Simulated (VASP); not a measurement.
Zn3Pt:

```
Zn Pt
1.0
    -1.87138    1.87138    3.98758
     1.87138   -1.87138    3.98758
     1.87138    1.87138   -3.98758
Zn Pt
3 1
Direct
  0.75000 0.25000 0.50000
  0.25000 0.75000 0.50000
  0.50000 0.50000 0.00000
  0.00000 0.00000 0.00000
```

The cell comes from a database or a generator and needn't be the stable form of this composition.

| Quantity | Value |
| --- | --- |
| Program | VASP 6.6.1 |
| Task | relaxation of cell and atoms |
| Functional | PBE |
| Potentials or basis | VASP PAW PBE potentials, release 64 (Zn, Pt) |
| Cutoff | 600 eV |
| k mesh | 6 × 6 × 6 |
| Occupations | gaussian, width 0.1 eV |
| Spin | no spin polarisation |

At the start: pressure 5.4 GPa; volume 13.96 Å³/atom.

Where does the relaxation end?

Over 6 steps the energy falls by 9.9 meV/atom and the volume is 14.51 Å³/atom (+3.9 %); space group I4/mmm (No. 139, to 0.05 Å).

Step by step:
```tsv
step	energy change (eV)	largest force (eV/Å)	pressure (GPa)	volume (Å³)
1	0.0000	0.0000	5.41	55.86
2	-0.0188	0.0000	-3.55	59.75
3	-0.0377	0.0000	-0.07	58.08
4	-0.0377	0.0000	-0.27	58.12
5	-0.0393	0.0000	-0.17	58.08
6	-0.0398	0.0000	-0.10	58.04
```

Final structure:
```
Zn Pt
1.0
    -1.90674    1.90674    3.99125
     1.90674   -1.90674    3.99125
     1.90674    1.90674   -3.99125
Zn Pt
3 1
Direct
  0.75000 0.25000 0.50000
  0.25000 0.75000 0.50000
  0.50000 0.50000 0.00000
  0.00000 0.00000 0.00000
```

Caveat: the k mesh is coarse (spacing up to 0.40 Å⁻¹), so the values aren't converged.

Cost: the PBE cell relaxation behind this (4 atoms in its input) took 4.9 min of wall time on one MPI rank of Intel Xeon Platinum 8488C (Sapphire Rapids). The command was `mpirun -np 1 vasp_std > vasp.out`. The host was shared with other jobs.
